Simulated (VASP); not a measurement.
# TlI (Pm-3m) in VASP: a series of runs

The runs below take TlI through single point, relaxation of cell and atoms, with PBE+D3(BJ).

All numbers are computed with VASP 6.6.1; they aren't measurements. Logs are shortened: lines on timing, memory, paths and dates and some standing lists are left out, and cuts for length are marked.

**1. The crystal as given**

It takes space group Pm-3m (No. 221, cubic). The conventional cell has a = 4.198 Å, b = 4.198 Å, c = 4.198 Å, α = 90.00°, β = 90.00°, γ = 90.00°. Tl (site symmetry m-3m) has 8 I at 3.64 Å as nearest neighbours. I (site symmetry m-3m) has 8 Tl at 3.64 Å as nearest neighbours.

**2. Single point, PBE+D3(BJ)**

INCAR reads:

```
SYSTEM = TlI
ALGO = Normal ; EDIFF = 1E-6
ENCUT = 520 ; GGA = PE
ISIF = 2 ; ISMEAR = 0
IVDW = 12 ; LASPH = .TRUE.
LCHARG = .FALSE. ; LREAL = .FALSE.
LWAVE = .FALSE. ; NBANDS = 17
NELM = 80 ; PREC = Accurate
SIGMA = 0.1
```

KPOINTS reads:

```
k-points
0
G
  4 4 4
  0 0 0
```

POSCAR reads:

```
TlI
1.0
    4.1980000000      0.0000000000      0.0000000000
    0.0000000000      4.1980000000      0.0000000000
    0.0000000000      0.0000000000      4.1980000000
Tl I
1 1
Direct
    0.0000000000      0.0000000000      0.0000000000
    0.5000000000      0.5000000000      0.5000000000
```

Potentials or basis: VASP PAW PBE potentials, release 64 (Tl_d, I).

The run is started by

```console
$ cat potpaw_PBE.64/Tl_d/POTCAR potpaw_PBE.64/I/POTCAR > POTCAR
$ mpirun -np 1 vasp_std > vasp.out
```

OUTCAR:

```text
SYSTEM = TlI
   EDIFF = 1E-6
   ENCUT = 520
   GGA = PE
   ISIF = 2
   ISMEAR = 0
   IVDW = 12
   LASPH = .TRUE.
   LREAL = .FALSE.
   NELM = 80
   PREC = Accurate
 IVDW          = 12

 ion  position               nearest neighbor table
   1  0.000  0.000  0.000-   2 3.64   2 3.64   2 3.64   2 3.64   2 3.64   2 3.64   2 3.64   2 3.64

   2  0.500  0.500  0.500-   1 3.64   1 3.64   1 3.64   1 3.64   1 3.64   1 3.64   1 3.64   1 3.64

  LATTYP: Found a simple cubic cell.
 ALAT       =     4.1980000000

  Lattice vectors:

 A1 = (   4.1980000000,   0.0000000000,   0.0000000000)
 A2 = (   0.0000000000,   4.1980000000,   0.0000000000)
 A3 = (   0.0000000000,   0.0000000000,   4.1980000000)

Analysis of symmetry for initial positions (statically):
=====================================================================
 Subroutine PRICEL returns:
 Original cell was already a primitive cell.

 Routine SETGRP: Setting up the symmetry group for a
 simple cubic supercell.

 Subroutine GETGRP returns: Found 48 space group operations
 (whereof 48 operations were pure point group operations)
 out of a pool of 48 trial point group operations.

The static configuration has the point symmetry O_h .

Analysis of symmetry for dynamics (positions and initial velocities):
=====================================================================
 Subroutine PRICEL returns:
 Original cell was already a primitive cell.

 Routine SETGRP: Setting up the symmetry group for a
 simple cubic supercell.

 Subroutine GETGRP returns: Found 48 space group operations
 (whereof 48 operations were pure point group operations)
 out of a pool of 48 trial point group operations.

The dynamic configuration has the point symmetry O_h .

 Subroutine INISYM returns: Found 48 space group operations
 (whereof 48 operations are pure point group operations),
 and found     1 'primitive' translations

----------------------------------------------------------------------------------------

                                     Primitive cell

  volume of cell :      73.9822

  direct lattice vectors                    reciprocal lattice vectors
     4.198000000  0.000000000  0.000000000     0.238208671  0.000000000  0.000000000
     0.000000000  4.198000000  0.000000000     0.000000000  0.238208671  0.000000000
     0.000000000  0.000000000  4.198000000     0.000000000  0.000000000  0.238208671

  length of vectors
     4.198000000  4.198000000  4.198000000     0.238208671  0.238208671  0.238208671

  position of ions in fractional coordinates (direct lattice)
     0.000000000  0.000000000  0.000000000
     0.500000000  0.500000000  0.500000000

  ion indices of the primitive-cell ions
   primitive index   ion index
                 1           1
                 2           2

----------------------------------------------------------------------------------------

 KPOINTS: k-points

Automatic generation of k-mesh.
 Grid dimensions read from file:
 generate k-points for:    4    4    4

 Generating k-lattice:

  Cartesian coordinates                     Fractional coordinates (reciprocal lattice)
     0.059552168  0.000000000  0.000000000     0.250000000  0.000000000  0.000000000
     0.000000000  0.059552168  0.000000000     0.000000000  0.250000000  0.000000000
     0.000000000  0.000000000  0.059552168     0.000000000  0.000000000  0.250000000

  Length of vectors
     0.059552168  0.059552168  0.059552168

  Shift w.r.t. Gamma in fractional coordinates (k-lattice)
     0.000000000  0.000000000  0.000000000

 Subroutine IBZKPT returns following result:
 ===========================================

 Found     10 irreducible k-points:

 Following reciprocal coordinates:
            Coordinates               Weight
  0.000000  0.000000  0.000000      1.000000
  0.250000  0.000000  0.000000      6.000000
  0.500000  0.000000  0.000000      3.000000
  0.250000  0.250000  0.000000     12.000000
  0.500000  0.250000  0.000000     12.000000
  0.500000  0.500000  0.000000      3.000000
  0.250000  0.250000  0.250000      8.000000
  0.500000  0.250000  0.250000     12.000000
  0.500000  0.500000  0.250000      6.000000
  0.500000  0.500000  0.500000      1.000000
   k-points           NKPTS =     10   k-points in BZ     NKDIM =     10   number of bands    NBANDS=     17
   number of dos      NEDOS =    301   number of ions     NIONS =      2
   total plane-waves  NPLWV =  32768
   dimension x,y,z NGX =    32 NGY =   32 NGZ =   32
   dimension x,y,z NGXF=    64 NGYF=   64 NGZF=   64
   ions per type =               1   1
   NGX,Y,Z   is equivalent  to a cutoff of  12.67, 12.67, 12.67 a.u.
   NGXF,Y,Z  is equivalent  to a cutoff of  25.34, 25.34, 25.34 a.u.
 SYSTEM =  TlI
   PREC   = accura    normal or accurate (medium, high low for compatibility)
   ISTART =      0    job   : 0-new  1-cont  2-samecut
   ICHARG =      2    charge: 1-file 2-atom 10-const
   ISPIN  =      1    spin polarized calculation?
   LNONCOLLINEAR =      F non collinear calculations
   LSORBIT =      F    spin-orbit coupling
   LASPH  =      T    aspherical Exc in radial PAW
   ENCUT  =  520.0 eV  38.22 Ry    6.18 a.u.   7.81  7.81  7.81*2*pi/ulx,y,z
   NELM   =     80;   NELMIN=  2; NELMDL= -5     # of ELM steps
   EDIFF  = 0.1E-05   stopping-criterion for ELM
   LREAL  =      F    real-space projection
   EDIFFG = 0.1E-04   stopping-criterion for IOM
   NSW    =      0    number of steps for IOM
   IBRION =     -1    ionic relax: 0-MD 1-quasi-New 2-CG
   NFREE  =      0    steps in history (QN), initial steepest desc. (CG)
   ISIF   =      2    stress and relaxation
   ISYM   =      2    0-nonsym 1-usesym 2-fastsym
   POTIM  = 0.5000    time-step for ionic-motion
   TEBEG  =    0.0;   TEEND  =   0.0 temperature during run
   PSTRESS=    0.0 pullay stress
   NELECT =      20.0000    total number of electrons
   NUPDOWN=      -1.0000    fix difference up-down
   EMIN   =  10.00;   EMAX   =-10.00  energy-range for DOS
   EFERMI =   0.00;   METHOD = LEGACY
   ISMEAR =     0;   SIGMA  =   0.10  broadening in eV -4-tet -1-fermi 0-gaus
   EFERMI_NEDOS =   21; number of points for ismear=-14 and -15
   IALGO  =     38    algorithm
   IMIX   =      4    mixing-type and parameters
     AMIX     =   0.40;   BMIX     =  1.00
     AMIX_MAG =   1.60;   BMIX_MAG =  1.00
  volume/ion in A,a.u.               =      36.99       249.63
  Fermi-wavevector in a.u.,A,eV,Ry     =   1.058544  2.000359 15.245548  1.120516
  Thomas-Fermi vector in A             =   2.193858
   LORBIT       =      0    0 simple, 1 ext, 2 COOP (PROOUT), +10 PAW based schemes
   GGA     = PE    functional components
   LHFCALC =     F    Hartree Fock is set to
   AEXX    =    0.0000 exact exchange contribution
   IVDW    =    12    specifies the selected vdW correction
   LEPSILON=     F    determine dielectric tensor
   LRPA    =     F    only Hartree local field effects (RPA)
 non-spin polarized calculation
 Gauss-broadening in eV      SIGMA  =   0.10
  energy-cutoff  :      520.00
  volume of cell :       73.98
 maximum number of plane-waves:      2012
 NGX is ok and might be reduce to    32
   NGX = 15   NGY = 15   NGZ = 15

 number of electron      19.9999997 magnetization

 Free energy of the ion-electron system (eV)
  ---------------------------------------------------
  ext. energy  EPLUGINS =         0.00000000
  ---------------------------------------------------
  free energy    TOTEN  =        -4.97119970 eV

  energy without entropy =       -4.97119970  energy(sigma->0) =       -4.97119970

 E-fermi :   3.7696     XC(G=0):  -8.7866

 val. band max:        3.3364681235   @ k =   0.5000   0.0000   0.0000
 cond. band min:       5.0245392104   @ k =   0.5000   0.5000   0.5000
 fundamental gap:      1.6880710869
 Fermi energy:         3.7696060231

 k-point     1 :       0.0000    0.0000    0.0000
  band No.  band energies     occupation
      1      -8.3581      2.00000
      2      -6.9063      2.00000
      3      -6.9063      2.00000
      4      -6.7986      2.00000
      5      -6.7986      2.00000
      6      -6.7986      2.00000
[... 9 lines left out ...]
     16      13.4689      0.00000
     17      15.0360      0.00000

 k-point     2 :       0.2500    0.0000    0.0000
  band No.  band energies     occupation
      1      -8.1899      2.00000
      2      -6.9033      2.00000
      3      -6.8639      2.00000
      4      -6.8183      2.00000
      5      -6.8183      2.00000
      6      -6.7971      2.00000
[... 9 lines left out ...]
     16      13.7951      0.00000
     17      14.9031      0.00000

 k-point     3 :       0.5000    0.0000    0.0000
  band No.  band energies     occupation
      1      -8.0001      2.00000
      2      -6.9002      2.00000
      3      -6.8377      2.00000
      4      -6.8377      2.00000
      5      -6.8230      2.00000
      6      -6.7955      2.00000
[... 9 lines left out ...]
     16      15.2669      0.00000
     17      15.7425      0.00000

 k-point     4 :       0.2500    0.2500    0.0000
  band No.  band energies     occupation
      1      -8.0788      2.00000
      2      -6.8817      2.00000
      3      -6.8375      2.00000
      4      -6.8168      2.00000
      5      -6.8125      2.00000
      6      -6.7905      2.00000
[... 9 lines left out ...]
     16      12.6226      0.00000
     17      13.1246      0.00000

 k-point     5 :       0.5000    0.2500    0.0000
  band No.  band energies     occupation
      1      -7.9671      2.00000
      2      -6.8737      2.00000
      3      -6.8321      2.00000
      4      -6.8110      2.00000
      5      -6.7981      2.00000
      6      -6.7454      2.00000
[... 9 lines left out ...]
     16      13.2597      0.00000
     17      14.0614      0.00000

 k-point     6 :       0.5000    0.5000    0.0000
  band No.  band energies     occupation
      1      -7.9386      2.00000
      2      -6.8588      2.00000
      3      -6.8264      2.00000
      4      -6.8264      2.00000
      5      -6.7622      2.00000
      6      -6.6354      2.00000
[... 9 lines left out ...]
     16      12.3300      0.00000
     17      12.3300      0.00000

 k-point     7 :       0.2500    0.2500    0.2500
  band No.  band energies     occupation
      1      -7.9766      2.00000
      2      -6.8398      2.00000
      3      -6.8398      2.00000
      4      -6.8319      2.00000
      5      -6.8319      2.00000
      6      -6.7511      2.00000
[... 9 lines left out ...]
     16      12.9523      0.00000
     17      15.1642      0.00000

 k-point     8 :       0.5000    0.2500    0.2500
  band No.  band energies     occupation
      1      -7.8725      2.00000
      2      -6.8606      2.00000
      3      -6.8339      2.00000
      4      -6.8323      2.00000
      5      -6.7885      2.00000
      6      -6.7247      2.00000
[... 9 lines left out ...]
     16      12.9445      0.00000
     17      15.9540      0.00000

 k-point     9 :       0.5000    0.5000    0.2500
  band No.  band energies     occupation
      1      -7.7758      2.00000
      2      -6.8558      2.00000
      3      -6.8558      2.00000
      4      -6.8095      2.00000
      5      -6.7612      2.00000
      6      -6.7332      2.00000
[... 9 lines left out ...]
     16      14.4098      0.00000
     17      15.7152      0.00000

 k-point    10 :       0.5000    0.5000    0.5000
  band No.  band energies     occupation
      1      -7.5575      2.00000
      2      -6.8846      2.00000
      3      -6.8846      2.00000
      4      -6.8846      2.00000
      5      -6.7603      2.00000
      6      -6.7603      2.00000
[... 9 lines left out ...]
     16      16.1526      0.00000
     17      18.2311      0.00000

------------------------ aborting loop because EDIFF is reached ----------------------------------------

 Edisp (eV)   -0.61763

 E8    (eV) :    -0.2996

  FORCE on cell =-STRESS in cart. coord.  units (eV):
  Direction    XX          YY          ZZ          XY          YZ          ZX
  --------------------------------------------------------------------------------------
  -------------------------------------------------------------------------------------
  Total       0.03360     0.03360     0.03360     0.00000     0.00000     0.00000
  in kB       0.72754     0.72754     0.72754     0.00000     0.00000     0.00000
  external pressure =        0.73 kB  Pullay stress =        0.00 kB

 VOLUME and BASIS-vectors are now :
 -----------------------------------------------------------------------------
  energy-cutoff  :      520.00
  volume of cell :       73.98
      direct lattice vectors                 reciprocal lattice vectors
     4.198000000  0.000000000  0.000000000     0.238208671  0.000000000  0.000000000
     0.000000000  4.198000000  0.000000000     0.000000000  0.238208671  0.000000000
     0.000000000  0.000000000  4.198000000     0.000000000  0.000000000  0.238208671

 POSITION                                       TOTAL-FORCE (eV/Angst)
 -----------------------------------------------------------------------------------
      0.00000      0.00000      0.00000         0.000000      0.000000      0.000000
      2.09900      2.09900      2.09900         0.000000      0.000000      0.000000
 -----------------------------------------------------------------------------------
    total drift:                                0.000000      0.000000     -0.000000

  FREE ENERGIE OF THE ION-ELECTRON SYSTEM (eV)
  ---------------------------------------------------
  free  energy   TOTEN  =        -5.5888306034 eV

  energy  without entropy=       -5.5888306034  energy(sigma->0) =       -5.58883060
```

Run time: 4.9 s. Hardware: 1 thread of Intel Xeon 6975P-C (Granite Rapids), shared host; peak memory 0.18 GiB.

What came out:

- Free energy: -5.5888 eV
- Pressure: 0.1 GPa
- Band gap on the k mesh: 1.69 eV, indirect (least direct gap 1.97 eV)
- Dispersion energy per atom: -0.309 eV

Caveat: spin-orbit coupling is left out, which as a rule narrows the gap of such compounds by several tenths of an eV. PBE gaps usually lie below the measured ones, often by a third to a half.

**3. Single point, PBE+D3(BJ)**

INCAR reads:

```
SYSTEM = TlI
  PREC = Accurate
  ENCUT = 520
  EDIFF = 1E-6
  ISMEAR = 0
  SIGMA = 0.02
  LREAL = .False.
  LASPH = .True.
  NELM = 100
  ALGO = Normal
  ISIF = 2
  LWAVE = .False.
  LCHARG = .False.
  GGA = PE
  IVDW = 12
  NBANDS = 17
```

KPOINTS reads:

```
regular mesh
0
Gamma
  6 6 6
  0 0 0
```

POSCAR reads:

```
TlI
1.0
    4.1958943818      0.0000000000      0.0000000000
    0.0000000000      4.1958943818      0.0000000000
    0.0000000000      0.0000000000      4.1958943818
Tl I
1 1
Direct
    0.0000000000      0.0000000000      0.0000000000
    0.5000000000      0.5000000000      0.5000000000
```

Potentials or basis: VASP PAW PBE potentials, release 64 (Tl_d, I).

The run is started by

```console
$ cat potpaw_PBE.64/Tl_d/POTCAR potpaw_PBE.64/I/POTCAR > POTCAR
$ mpirun -np 1 vasp_std > vasp.out
```

Wall time 9.6 s (1 thread of Intel Xeon Platinum 8559C (Emerald Rapids), shared host); peak memory 0.19 GiB.

Results (log left out):

* Free energy: -5.6080 eV
* Pressure: -0.1 GPa
* Band gap on the k mesh: 1.61 eV, indirect (least direct gap 1.97 eV)
* Dispersion energy per atom: -0.309 eV

Levels at points of the mesh, in eV from the valence-band top:
| k point | band 7 | band 8 | band 9 | band 10 | band 11 | band 12 | band 13 | band 14 |
| --- | --- | --- | --- | --- | --- | --- | --- | --- |
| (0.00, 0.00, 0.00) | -4.48 | -1.01 | -1.01 | -1.01 | 5.76 | 5.76 | 6.48 | 6.48 |
| (0.50, 0.00, 0.00) | -5.61 | -0.39 | -0.39 | -0.08 | 1.90 | 4.71 | 4.71 | 6.68 |
| (0.50, 0.50, 0.00) | -4.19 | -2.84 | -2.84 | -0.24 | 4.76 | 4.76 | 6.04 | 6.86 |
| (0.50, 0.50, 0.50) | -3.44 | -1.79 | -1.79 | -1.79 | 1.61 | 1.61 | 1.61 | 12.75 |

Caveat: spin-orbit coupling is left out, which as a rule narrows the gap of such compounds by several tenths of an eV. A k mesh can miss the band edges.

**4. Relaxation of cell and atoms, PBE+D3(BJ)**

INCAR reads:

```
PREC     = Accurate       # precision mode
ENCUT    = 600            # plane-wave cutoff, eV
EDIFF    = 1E-7           # SCF threshold, eV
ISMEAR   = 0              # smearing method
SIGMA    = 0.02           # smearing width, eV
LREAL    = False          # projectors in reciprocal space
LASPH    = True           # aspherical terms in the spheres
NELM     = 100            # most SCF steps
ALGO     = Normal         # electronic algorithm
ISIF     = 3              # what is computed and relaxed
LWAVE    = False          # write WAVECAR
LCHARG   = False          # write CHGCAR
GGA      = PE             # functional
IVDW     = 12             # dispersion correction
IBRION   = 2              # ionic algorithm
NSW      = 100            # ionic steps
EDIFFG   = -0.005         # ionic threshold
```

KPOINTS reads:

```
Automatic mesh
0
Gamma
  6 6 6
```

POSCAR reads:

```
TlI
1.0
    4.1980000000      0.0000000000      0.0000000000
    0.0000000000      4.1980000000      0.0000000000
    0.0000000000      0.0000000000      4.1980000000
Tl I
1 1
Direct
    0.0000000000      0.0000000000      0.0000000000
    0.5000000000      0.5000000000      0.5000000000
```

The run is started by

```console
$ cat potpaw_PBE.64/Tl_d/POTCAR potpaw_PBE.64/I/POTCAR > POTCAR
$ mpirun -np 1 vasp_std > vasp.out
```

It took 22 s on 1 thread of Intel Xeon Platinum 8559C (Emerald Rapids), shared host; peak memory 0.23 GiB.

The run converged. Its results:

```yaml
Free_energy: -5.6080 eV
Relaxed_volume: 36.91 Å³/atom
Relaxed_cell: a = 4.195 Å, b = 4.195 Å, c = 4.195 Å, α = 90.00°, β = 90.00°, γ = 90.00°
Space_group_after_relaxing_to_0.05_Å: Pm-3m (No. 221)
Energy_gained_by_relaxing: 0.0 meV/atom
Ionic_steps: 2
Pressure_after_relaxing: 0.0 GPa
Band_gap_on_the_k_mesh: 1.61 eV, indirect (least direct gap 1.97 eV)
Dispersion_energy_per_atom: -0.309 eV
```

Final structure:
```
CELL_PARAMETERS angstrom
4.19489 0.00000 0.00000
0.00000 4.19489 0.00000
0.00000 0.00000 4.19489
ATOMIC_POSITIONS crystal
Tl 0.00000 0.00000 0.00000
I 0.50000 0.50000 0.50000
```

Levels at points of the mesh, in eV from the valence-band top:
| k point | band 6 | band 7 | band 8 | band 9 | band 10 | band 11 | band 12 | band 13 | band 14 |
| --- | --- | --- | --- | --- | --- | --- | --- | --- | --- |
| (0.00, 0.00, 0.00) | -10.20 | -4.48 | -1.01 | -1.01 | -1.01 | 5.76 | 5.76 | 6.48 | 6.48 |
| (0.50, 0.00, 0.00) | -10.20 | -5.62 | -0.39 | -0.39 | -0.08 | 1.89 | 4.71 | 4.71 | 6.68 |
| (0.50, 0.50, 0.00) | -10.04 | -4.19 | -2.84 | -2.84 | -0.24 | 4.77 | 4.77 | 6.04 | 6.86 |
| (0.50, 0.50, 0.50) | -10.16 | -3.44 | -1.80 | -1.80 | -1.80 | 1.61 | 1.61 | 1.61 | 12.75 |

Caveat: spin-orbit coupling is left out, which as a rule narrows the gap of such compounds by several tenths of an eV. Expect the measured gap to be larger: semilocal functionals such as PBE lack the derivative discontinuity.

**5. The runs side by side**

```tsv
task	cell	k mesh	cutoff (eV)	smearing	gap on the mesh (eV)	pressure (GPa)
single point	Pm-3m, 36.99 Å³/atom	4 × 4 × 4	520	gaussian 0.1 eV	1.69	0.1
single point	Pm-3m, 36.94 Å³/atom	6 × 6 × 6	520	gaussian 0.02 eV	1.61	-0.1
relaxation of cell and atoms	relaxed	6 × 6 × 6	600	gaussian 0.02 eV	1.61	0.0
```

Alike in all rows: level PBE+D3(BJ); potentials or basis VASP PAW PBE potentials, release 64 (Tl_d, I); no spin polarisation.

Caveats: spin-orbit coupling is left out, which as a rule narrows the gap of such compounds by several tenths of an eV.

Absolute energies hang on the potentials; compare differences alone.
